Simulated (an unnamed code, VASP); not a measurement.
# MnS (Browneite) in two plane-wave programs

One calculation is typed for both programs; each brings its own data sets and cutoff. How far apart do they land? The cell is taken from a series of runs on this material, whose earlier steps may have relaxed or scaled it; both programs get it as it stands.

Program: the unnamed code. Level of theory: plane waves, with VASP 6.6.1 beside it; single point at PBE, DFT+U. Results are calculated unless marked as measured.

## (1) The structure

The structure is cubic, space group F-43m (No. 216). The conventional cell has a = 5.600 Å, b = 5.600 Å, c = 5.600 Å, α = 90.00°, β = 90.00°, γ = 90.00°. Mn has 4 S at 2.42 Å nearest. Nearest to S lie 4 Mn at 2.42 Å. Farther neighbours and most contacts between anions are not listed.

## (2) the unnamed code: single point, PBE, DFT+U

The unnamed code runs on its default PAW (the set named soft_2) files.

A single point gives forces, pressure and levels at one fixed geometry, so differences don't come from the geometry; what else differs is listed under the comparison.

The input, input.yaml:

```yaml
crystal:
  lattice:
    - [0.0, 2.8, 2.8]
    - [2.8, 0.0, 2.8]
    - [2.8, 2.8, 0.0]
  atoms:
    - { symbol: Mn, position: [0.0, 0.0, 0.0], spin: 4.5 }
    - { symbol: S, position: [0.25, 0.25, 0.25] }
magnetization:
  spin_polarized: true
kpoints:
  mp_grid: { grid: [9, 9, 9] }
hamiltonian:
  xc: pbe
  hubbard: { sites: [{ species: Mn, l: d, u_eff: 8.0 }] }
scf:
  occupations: { method: fermi_dirac, width: 0.06 }
output:
  eigenvalues: true
```

Launch:

```console
dft run input.yaml --threads 2 --pin off --max-ram 5120MiB --backend cpu --events-out ev --progress --plain --runs-dir out
```

Numbers of over 12 decimals in the logs are rounded to 6 here.

Output:

```text
Mn: projections on atomic orbitals take those of the free atom [Ne] 3s2 3p6 3d5 4s2, of charge +0.00 (hamiltonian.pseudopotentials.projection_atoms); the dataset's partial waves leave at most 9.0e-7 of an orbital's norm unspanned inside its sphere
S: projections on atomic orbitals take those of the free atom [Ne] 3s2 3p4, of charge +0.00 (hamiltonian.pseudopotentials.projection_atoms); the dataset's partial waves leave at most 1.6e-7 of an orbital's norm unspanned inside its sphere
Engine: dft, aarch64-unknown-linux-gnu
Pseudopotentials: kind: paw
Pseudopotential: Mn, paw, valence charge 15, recommended cutoff 420 eV (normal), Mn.paw
Pseudopotential: S, paw, valence charge 6, recommended cutoff 420 eV (normal), S.paw
Functional definition: PBE
  parameter kappa = 0.804
  parameter beta = 0.066725
  exchange = pbe_x(kappa = kappa, mu = beta*pi^2/3)
  correlation = pbe_c(beta = beta)
Crystal: 2 atoms, lattice volume = 43.904 Å³
Basis set: ecut = 420 eV, 869 PW (Γ)
Bands: 17, of which v1, the nominal top of the filled ones, is band 11 counted from 1 (10 counted from 0)
Symmetry: 24 space group operations
Space group: F-43m (ITA 216), of the structure as read, at distance tolerance 3.5e-5 Å
Magnetic group: BNS 216.74 (UNI 1576), of the structure as read, at distance tolerance 3.5e-5 Å
k-points: 35 of 729 (time reversal used)
Non-local potential: Mn, projectors of the file, l = 0: 3, l = 1: 2, l = 2: 3, l = 3: 1
Non-local potential: S, projectors of the file, l = 0: 2, l = 1: 2, l = 2: 2
PAW form: soft (Blöchl's): semilocal exchange-correlation on the pseudo side does not see the compensation charge
PAW one-centre angular grid: Mn, 590 points (default); XC on 64 Gauss nodes
PAW one-centre angular grid: S, 110 points (default); XC on 64 Gauss nodes
Initial density: superposition of atomic densities (chi_scale 0.1, normalization cell, long waves kept (reshape's long-wave potential 0.00 eV rms))
Starting moments: Σ|m| = 4.5 μB on 1 of 2 sites
Initial wavefunctions: pseudopotential atomic-orbital guess
Functional: x = pbe(κ = 0.804, μ = 0.219515), c = pbe(β = 0.066725)
SCF iter   1: F=—  HF=-4800.587189 eV  |F-HF|=—  |Δ(HF+E_count)|=         —  Δρ=5.50e-2 (↑5.50e-2 ↓2.30e-2)  dr2=1.42e0  dr2_m=3.30e-1  M=5.000 μB ∫|m|=5.000 μB  β_m=1.00  ethr=3.10e-3  ⟨swp⟩=4.7  Hψ=5696  notcnv=0
preconditioner: auto → none  [insulator: Δε(μ)=2.054 eV  Ē_g=11.791 eV  σ=0.060 eV  W_gap=1.00  n_scr=14 (ndim 8)  ℏωp=20.2 eV  f_vac=0.000  D(μ)=0.00/eV (n_scr^D=0)  ε∞_Penn≈3.9]
SCF iter   2: F=—  HF=-4800.404603 eV  |F-HF|=—  |Δ(HF+E_count)|=   1.83e-1  Δρ=1.18e-2 (↑9.96e-3 ↓1.18e-2)  dr2=2.02e-1  dr2_m=4.31e-3  M=5.000 μB ∫|m|=5.000 μB  β_m=1.00  ethr=3.10e-3  ⟨swp⟩=2.6  Hψ=2773  notcnv=0  defer=88
SCF iter   3: F=—  HF=-4800.562451 eV  |F-HF|=—  |Δ(HF+E_count)|=   1.58e-1  Δρ=5.48e-3 (↑5.48e-3 ↓4.79e-3)  dr2=3.00e-2  dr2_m=1.39e-3  M=5.000 μB ∫|m|=5.004 μB  β_m=1.00  ethr=9.62e-4  ⟨swp⟩=2.8  Hψ=2099  notcnv=0  defer=88
SCF iter   4: F=—  HF=-4800.640432 eV  |F-HF|=—  |Δ(HF+E_count)|=   7.80e-2  Δρ=2.21e-3 (↑2.21e-3 ↓1.80e-3)  dr2=3.79e-3  dr2_m=7.61e-5  M=5.000 μB ∫|m|=5.017 μB  β_m=1.00  ethr=1.43e-4  ⟨swp⟩=2.2  Hψ=1749  notcnv=0  defer=88
SCF iter   5: F=—  HF=-4800.672515 eV  |F-HF|=—  |Δ(HF+E_count)|=   3.21e-2  Δρ=4.16e-4 (↑4.16e-4 ↓3.11e-4)  dr2=9.10e-5  dr2_m=1.96e-5  M=5.000 μB ∫|m|=5.022 μB  β_m=1.00  ethr=1.80e-5  ⟨swp⟩=2.5  Hψ=1957  notcnv=0  defer=88
SCF iter   6: F=—  HF=-4800.687346 eV  |F-HF|=—  |Δ(HF+E_count)|=   1.48e-2  Δρ=1.86e-4 (↑1.86e-4 ↓1.84e-4)  dr2=3.62e-5  dr2_m=1.35e-6  M=5.000 μB ∫|m|=5.024 μB  β_m=0.30  ethr=4.33e-7  ⟨swp⟩=2.5  Hψ=1872  notcnv=0  defer=88
Mixer restart at iter 6: flushing history
spin-set hold released at iteration 6 (site moments contracting): the magnetisation degrees of freedom join the quasi-Newton model from the next iteration; the mixer history was flushed
SCF iter   7: F=—  HF=-4800.695004 eV  |F-HF|=—  |Δ(HF+E_count)|=   7.66e-3  Δρ=1.44e-4 (↑1.44e-4 ↓1.37e-4)  dr2=1.66e-5  dr2_m=1.78e-6  M=5.000 μB ∫|m|=5.024 μB  β_m=0.65  ethr=1.72e-7  ⟨swp⟩=2.3  Hψ=1734  notcnv=0  defer=88
SCF iter   8: F=—  HF=-4800.702468 eV  |F-HF|=—  |Δ(HF+E_count)|=   7.46e-3  Δρ=4.29e-5 (↑4.29e-5 ↓3.61e-5)  dr2=3.39e-7  dr2_m=5.43e-7  M=5.000 μB ∫|m|=5.024 μB  β_m=0.79  ethr=7.90e-8  ⟨swp⟩=2.0  Hψ=1918  notcnv=0  defer=88
SCF iter   9: F=—  HF=-4800.702468 eV  |F-HF|=—  |Δ(HF+E_count)|=   6.30e-7  Δρ=2.30e-5 (↑2.30e-5 ↓1.12e-5)  dr2=2.99e-7  dr2_m=6.36e-8  M=5.000 μB ∫|m|=5.024 μB  β_m=0.78  ethr=4.76e-10  ⟨swp⟩=6.7  Hψ=5413  notcnv=0
SCF iter  10: F=—  HF=-4800.702468 eV  |F-HF|=—  |Δ(HF+E_count)|=   1.57e-8  Δρ=1.43e-5 (↑1.43e-5 ↓8.58e-6)  dr2=2.01e-7  dr2_m=1.00e-8  M=5.000 μB ∫|m|=5.024 μB  β_m=0.65  ethr=1.42e-9  ⟨swp⟩=2.0  Hψ=1873  notcnv=0
SCF iter  11: F=-4800.702468 eV  HF=-4800.702468 eV  |F-HF|=2.74e-10  |Δ(HF+E_count)|=   6.74e-8  Δρ=1.38e-6 (↑1.38e-6 ↓6.55e-7)  dr2=5.88e-10  dr2_m=2.21e-10  M=5.000 μB ∫|m|=5.024 μB  ethr=4.76e-10  ⟨swp⟩=1.5  Hψ=3553  notcnv=0
SCF 1 converged in 11 iterations: F = -4800.702468 eV  dr2 = 5.88e-10
  greatest PAW one-centre occupation: 1.003 electrons in one spin orbital (limit 2), on the Mn atom at site 0 (counted from 0), in its partial waves of l = 1
SCF converged after 11 iterations
Magnetization: 5.0000 μB (13.0000 up, 8.0000 down)
Absolute magnetization: 5.0244 μB (∫|ρ↑−ρ↓|, with the PAW one-centre terms)
Spin contamination: 0.0152 ħ² per cell (⟨S²⟩ above its minimum at these occupations)
Per-site moments (μB) at R_I (Å): [(4.440389, 1.000259), (-0.00596195, 1.000259)]
Free energy (F): -4800.702468 eV
Harris-Foulkes:  -4800.702468 eV  (|F-HF|=2.74e-10)
Internal energy: -4800.702468 eV  (E = F + TS)
E sigma→0 (E₀):  -4800.702468 eV
Entropy (-TS):   -0.000000 eV (-0.000 meV/atom)
Fermi energy:    7.773880 eV
--- Per-component energies (eV) ---
  E_band       = -380.759605
  E_kinetic    = 404.228428
  E_local      = -2790.024277  (includes V_loc(G=0)·N_el)
  E_nonlocal   = 280.667297
  E_hartree    = 1141.978118
  E_xc         = -208.253563
  E_vxc        = -229.436006  (∫ρ·V_xc dr)
  E_hubbard    = 0.749291  (on-site DFT+U / exact-exchange correction)
  E_vhub       = -19.121120  (the Hubbard potential's part of the band-sum identity)
  E_paw        = -1905.950589  (= ΣΔE_a)
  E_vpaw       = -311.029079  (= ΣTr[D̂ρ^β])
  E_aug_tail   = -0.000008  (compensation charges beyond the density's cutoff)
  E_ewald      = -1724.097164
  E_smearing   = -0.000000  (= −TS)
  E_closure    = 0.000000  (closes the sum)
  Σ components = -4800.702468   (vs F -4800.702468, Δ=0.00e0)
--- Band table (eV; the first three rows and the last of 70) ---
  k-point 0 ↑: bands = [... 7 lower, -0.8574, -0.2090, -0.2090, 6.9425, 6.9425, 6.9425, 8.4997, 13.2814, ... 2 higher]
  k-point 1 ↑: bands = [... 7 lower, -0.8208, -0.2129, -0.2129, 6.0992, 6.8197, 6.8197, 9.1703, 13.1634, ... 2 higher]
  k-point 2 ↑: bands = [... 7 lower, -0.6681, -0.2084, -0.2084, 4.6906, 6.5262, 6.5262, 9.9893, 13.1879, ... 2 higher]
  k-point 34 ↓: bands = [... 7 lower, 4.2581, 10.2253, 11.2591, 11.9337, 12.1607, 12.6056, 13.9733, 14.6906, ... 2 higher]
Occupation matrices written to <dir>
```

Wall time 4.4 s (2 threads of Arm Neoverse V1, shared host); peak memory 0.33 GiB.

The column dr2 measures how far the density is from self-consistency, as an energy; F and HF (Harris–Foulkes) agree once it is small.

## (3) VASP: single point, PBE, DFT+U

The same cell, functional, mesh and smearing now go to VASP, with its own data sets and cutoff.

Lines of VASP's logs that name or quote its potential files are left out.

The input, INCAR:

```
SYSTEM = MnS
PREC = Accurate
ENCUT = 400
EDIFF = 1E-06
NELM = 100
ISMEAR = -1
SIGMA = 0.06
LREAL = .FALSE.
ALGO = Normal
GGA = PE
NBANDS = 16
ISPIN = 2
MAGMOM = 4.44 -0.01
LDAU = .TRUE.
LDAUTYPE = 2
LDAUL = 2 -1
LDAUU = 8 0
LDAUJ = 0 0
LDAUPRINT = 1
LASPH = .TRUE.
LMAXMIX = 4
LORBIT = 11
LWAVE = .FALSE.
LCHARG = .FALSE.
KPAR = 2
ISIF = 2
```

The input, POSCAR:

```
MnS
1.0
    0.0000000000      2.8000000000      2.8000000000
    2.8000000000      0.0000000000      2.8000000000
    2.8000000000      2.8000000000      0.0000000000
Mn S
1 1
Direct
    0.0000000000      0.0000000000      0.0000000000
    0.2500000000      0.2500000000      0.2500000000
```

The input, KPOINTS:

```
Automatic mesh
0
Gamma
9 9 9
0 0 0
```

Potentials, in the order of the species: Mn_pv and S (PBE family, release 64).

Launch:

```console
mpirun -np 2 vasp_std
```

Output:

```text
[banner, memory and clock lines left out]
running    2 mpi-ranks, on    1 nodes
 distrk:  each k-point on    1 cores,    2 groups
 distr:  one band on    1 cores,    1 groups

 POSCAR found type information on POSCAR MnS
 POSCAR found :  2 types and       2 ions
 LDA part: xc-table for (Slater+PW92), standard interpolation
 POSCAR, INCAR and KPOINTS ok, starting setup
 FFT: planning ... GRIDC
 FFT: planning ... GRID_SOFT
 FFT: planning ... GRID
 WAVECAR not read
 entering main loop
       N       E                     dE             d eps       ncg     rms          rms(c)
DAV:   1     0.120960975199E+03    0.12096E+03   -0.94773E+03  2424   0.965E+02
DAV:   2    -0.472038827588E+01   -0.12568E+03   -0.12038E+03  2648   0.278E+02
DAV:   3    -0.997684182907E+01   -0.52565E+01   -0.52388E+01  2696   0.645E+01
DAV:   4    -0.100421140503E+02   -0.65272E-01   -0.65267E-01  2680   0.727E+00
DAV:   5    -0.100435412274E+02   -0.14272E-02   -0.14272E-02  2696   0.110E+00    0.109E+01
DAV:   6    -0.112625493207E+02   -0.12190E+01   -0.93903E+00  2264   0.369E+01    0.115E+01
DAV:   7    -0.118277132900E+02   -0.56516E+00   -0.13588E+00  2312   0.108E+01    0.707E+00
DAV:   8    -0.120298328364E+02   -0.20212E+00   -0.18481E-01  2320   0.542E+00    0.418E+00
DAV:   9    -0.120578724295E+02   -0.28040E-01   -0.30406E-02  2448   0.200E+00    0.610E-01
DAV:  10    -0.120584645516E+02   -0.59212E-03   -0.69628E-03  2424   0.974E-01    0.296E-01
DAV:  11    -0.120623892645E+02   -0.39247E-02   -0.13533E-03  2320   0.513E-01    0.163E-01
DAV:  12    -0.120625442043E+02   -0.15494E-03   -0.37659E-04  2384   0.184E-01    0.109E-01
DAV:  13    -0.120625710321E+02   -0.26828E-04   -0.38715E-05  2496   0.645E-02    0.380E-02
DAV:  14    -0.120625720351E+02   -0.10030E-05   -0.93264E-06  2584   0.280E-02    0.818E-03
DAV:  15    -0.120625730148E+02   -0.97969E-06   -0.20463E-06  2296   0.965E-03
   1 F= -.12062573E+02 E0= -.12062573E+02  d E =-.290998E-08  mag=     5.0000
```

Hardware: 2 MPI ranks of Intel Xeon 6975P-C (Granite Rapids), shared host.

From OUTCAR (step 3):

```text
ion  position               nearest neighbor table
   1  0.000  0.000  0.000-   2 2.42   2 2.42   2 2.42   2 2.42
   2  0.250  0.250  0.250-   1 2.42   1 2.42   1 2.42   1 2.42

  LATTYP: Found a face centered cubic cell.
 ALAT       =     5.6000000000

 Subroutine GETGRP returns: Found 24 space group operations
 (whereof 24 operations were pure point group operations)

The static configuration has the point symmetry T_d .

 Found     35 irreducible k-points:

   k-points           NKPTS =     35   k-points in BZ     NKDIM =     35   number of bands    NBANDS=     16

   dimension x,y,z NGX =    28 NGY =   28 NGZ =   28
   dimension x,y,z NGXF=    56 NGYF=   56 NGZF=   56

   ENCUT  =  400.0 eV  29.40 Ry    5.42 a.u.   6.46  6.46  6.46*2*pi/ulx,y,z

   NELECT =      19.0000    total number of electrons

 k-points in reciprocal lattice and weights: Automatic mesh
   0.00000000  0.00000000  0.00000000       0.001
   0.11111111  0.00000000  0.00000000       0.011
   0.22222222  0.00000000  0.00000000       0.011
   0.33333333  0.00000000  0.00000000       0.011
   0.44444444  0.00000000  0.00000000       0.011
   0.11111111  0.11111111  0.00000000       0.008
   0.22222222  0.11111111  0.00000000       0.033
   0.33333333  0.11111111  0.00000000       0.033
   0.44444444  0.11111111  0.00000000       0.033
[...]
-0.33333333  0.44444444  0.11111111       0.033
  -0.33333333  0.44444444  0.22222222       0.033

atom =   1  type =  1  l = 2

 onsite density matrix

spin component  1

  0.9549  0.0000  0.0000  0.0000  0.0000
  0.0000  0.9549  0.0000  0.0000  0.0000
  0.0000  0.0000  0.9458 -0.0000  0.0000
  0.0000  0.0000 -0.0000  0.9549  0.0000
  0.0000  0.0000  0.0000  0.0000  0.9458

spin component  2

  0.0396 -0.0000  0.0000  0.0000  0.0000
 -0.0000  0.0396 -0.0000 -0.0000 -0.0000
  0.0000 -0.0000  0.0113  0.0000  0.0000
  0.0000 -0.0000  0.0000  0.0396  0.0000
  0.0000 -0.0000  0.0000  0.0000  0.0113

 occupancies and eigenvectors

  o =  0.0113  v =  0.0000  0.0000  0.0000  0.0000  0.0000 -0.0000  0.0000 -0.0726 -0.0000  0.9974      0.0000  0.0000  0.0000  0.0000  0.0000  0.0000  0.0000  0.0000  0.0000  0.0000
  o =  0.0113  v =  0.0000  0.0000  0.0000  0.0000  0.0000  0.0000 -0.0000 -0.9974  0.0000 -0.0726      0.0000  0.0000  0.0000  0.0000  0.0000  0.0000  0.0000  0.0000  0.0000  0.0000
  o =  0.0396  v =  0.0000  0.0000  0.0000  0.0000  0.0000  0.0002  0.9787 -0.0000 -0.2054  0.0000      0.0000  0.0000  0.0000  0.0000  0.0000  0.0000  0.0000  0.0000  0.0000  0.0000
  o =  0.0396  v =  0.0000  0.0000  0.0000  0.0000  0.0000  0.0002 -0.2054 -0.0000 -0.9787 -0.0000      0.0000  0.0000  0.0000  0.0000  0.0000  0.0000  0.0000  0.0000  0.0000  0.0000
  o =  0.0396  v =  0.0000  0.0000  0.0000  0.0000  0.0000 -1.0000  0.0001 -0.0000 -0.0002 -0.0000      0.0000  0.0000  0.0000  0.0000  0.0000  0.0000  0.0000  0.0000  0.0000  0.0000
  o =  0.9458  v =  0.0000 -0.0000  0.5462 -0.0000 -0.8377  0.0000  0.0000  0.0000  0.0000  0.0000      0.0000  0.0000  0.0000  0.0000  0.0000  0.0000  0.0000  0.0000  0.0000  0.0000
  o =  0.9458  v =  0.0000  0.0000  0.8377  0.0000  0.5462  0.0000  0.0000  0.0000  0.0000  0.0000      0.0000  0.0000  0.0000  0.0000  0.0000  0.0000  0.0000  0.0000  0.0000  0.0000
  o =  0.9549  v =  1.0000  0.0000  0.0000  0.0000  0.0000  0.0000  0.0000  0.0000  0.0000  0.0000      0.0000  0.0000  0.0000  0.0000  0.0000  0.0000  0.0000  0.0000  0.0000  0.0000
  o =  0.9549  v =  0.0000  0.9996 -0.0000  0.0284 -0.0000  0.0000  0.0000  0.0000  0.0000  0.0000      0.0000  0.0000  0.0000  0.0000  0.0000  0.0000  0.0000  0.0000  0.0000  0.0000
  o =  0.9549  v =  0.0000 -0.0284  0.0000  0.9996 -0.0000  0.0000  0.0000  0.0000  0.0000  0.0000      0.0000  0.0000  0.0000  0.0000  0.0000  0.0000  0.0000  0.0000  0.0000  0.0000

 average (electrostatic) potential at core
       1 -70.6071       2 -86.7450

 E-fermi :   4.8059

 spin component 1
 k-point     1 :       0.0000    0.0000    0.0000
  band No.  band energies     occupation
    ...
      8      -2.0382      1.00000
      9      -2.0382      1.00000
     10       3.8684      1.00000
     11       3.8684      1.00000
     12       3.8684      1.00000
     13       5.6336      0.00000
     14      10.4725      0.00000
     15      10.4725      0.00000
     16      10.4725      0.00000

 k-point     2 :       0.1111    0.0000    0.0000
  band No.  band energies     occupation
    ...
      8      -2.0410      1.00000
      9      -2.0410      1.00000
     10       3.0816      1.00000
     11       3.7594      1.00000
     12       3.7594      1.00000
     13       6.2856      0.00000
     14      10.3245      0.00000
     15      10.6512      0.00000
     16      10.6512      0.00000

 k-point     3 :       0.2222    0.0000    0.0000
  band No.  band energies     occupation
    ...
      8      -2.0403      1.00000
      9      -2.0403      1.00000
     10       1.7436      1.00000
     11       3.4990      1.00000
     12       3.4990      1.00000
     13       7.1176      0.00000
     14      10.2916      0.00000
     15      10.9169      0.00000
     16      10.9169      0.00000

 k-point     4 :       0.3333    0.0000    0.0000
  band No.  band energies     occupation
    ...
      8      -2.0208      1.00000
      9      -2.0208      1.00000
     10       0.3929      1.00000
     11       3.2213      1.00000
     12       3.2213      1.00000
     13       7.4701      0.00000
     14      10.7838      0.00000
     15      10.8492      0.00000
     16      10.8492      0.00000

 k-point     5 :       0.4444    0.0000    0.0000
  band No.  band energies     occupation
    ...
      8      -1.9941      1.00000
      9      -1.9490      1.00000
     10      -0.7269      1.00000
     11       3.0467      1.00000
     12       3.0467      1.00000
     13       7.5089      0.00000
     14      10.6791      0.00000
     15      10.6791      0.00000
     16      11.3021      0.00000

 k-point     6 :       0.1111    0.1111    0.0000
  band No.  band energies     occupation
    ...
      8      -2.0624      1.00000
      9      -2.0228      1.00000
     10       3.1332      1.00000
     11       3.5690      1.00000
     12       3.5690      1.00000
     13       6.5120      0.00000
     14       9.9918      0.00000
     15      10.8730      0.00000
     16      10.8730      0.00000

  Total        2.0210399      2.0210399      2.0210399     -0.0000000     -0.0000000     -0.0000000
  in kB       73.7532876     73.7532876     73.7532876     -0.0000000     -0.0000000     -0.0000000
  external PRESSURE =      73.7532876 kB  Pullay stress =       0.0000000 kB

  energy-cutoff  :      400.00
  volume of cell :       43.90
      direct lattice vectors                 reciprocal lattice vectors
     0.000000000  2.800000000  2.800000000    -0.178571429  0.178571429  0.178571429
     2.800000000  0.000000000  2.800000000     0.178571429 -0.178571429  0.178571429
     2.800000000  2.800000000  0.000000000     0.178571429  0.178571429 -0.178571429

 POSITION                                       TOTAL-FORCE (eV/Angst)
 -----------------------------------------------------------------------------------
      0.00000      0.00000      0.00000         0.000000      0.000000      0.000000
      1.40000      1.40000      1.40000        -0.000000     -0.000000     -0.000000
 -----------------------------------------------------------------------------------
    total drift:                               -0.000001     -0.000001     -0.000001

  FREE ENERGIE OF THE ION-ELECTRON SYSTEM (eV)
  ---------------------------------------------------
  free  energy   TOTEN  =       -12.0625730148 eV

  energy  without entropy=      -12.0625730119  energy(sigma->0) =      -12.06257301

 total charge
# of ion       s       p       d       tot
------------------------------------------
    1        0.267   6.222   4.880  11.370
    2        1.312   2.511   0.000   3.824
--------------------------------------------------
tot          1.580   8.734   4.880  15.193

 magnetization (x)
# of ion       s       p       d       tot
------------------------------------------
    1        0.047   0.055   4.604   4.706
    2        0.002  -0.018   0.000  -0.016
--------------------------------------------------
tot          0.049   0.037   4.604   4.690

[... 6 further parts left out ...]
```

The cell holds one magnetic atom, so no antiferromagnetic order fits into it.

## (4) Differences

Known differences besides the PAW data sets themselves: VASP starts from the moments at which the unnamed code ended; U acts on the PAW sphere in VASP and on atomic orbitals in the unnamed code, so only states and trends compare; the data sets hold 21 valence electrons in the unnamed code (default PAW (the set named soft_2) files) and 19 in VASP; the cutoff is 420 eV in the unnamed code and 400 eV in VASP; site moments are counted in spheres of each program's own size. Total energies have different zeros and are not compared.

Both answers:

```
          quantity  unnamed  VASP  difference
 total moment (μB)    5.00  5.00        0.00
moment on Mn1 (μB)    4.44  4.71       -0.27
```

## (5) What came out

- difference in moment on Mn1 (single point, PBE, DFT+U): -0.27 μB

**Reading.** The difference in moment on Mn1 is -0.27 μB (single point, PBE, DFT+U). How closely two codes agree says nothing of how well the functional describes the real material.

[Lines on the potential files, build, host, timing and source positions are cut from VASP's logs without a mark.]

[Logs are printed without paths, hosts, clocks, repeated set-up lines and the standing remarks that a program may print on its own settings, such as how far it seeks lower states.]

[Hosts, paths, dates, database ids (printed as entryN), source tags and the programs' standing remarks are cut or masked in the printed files.]
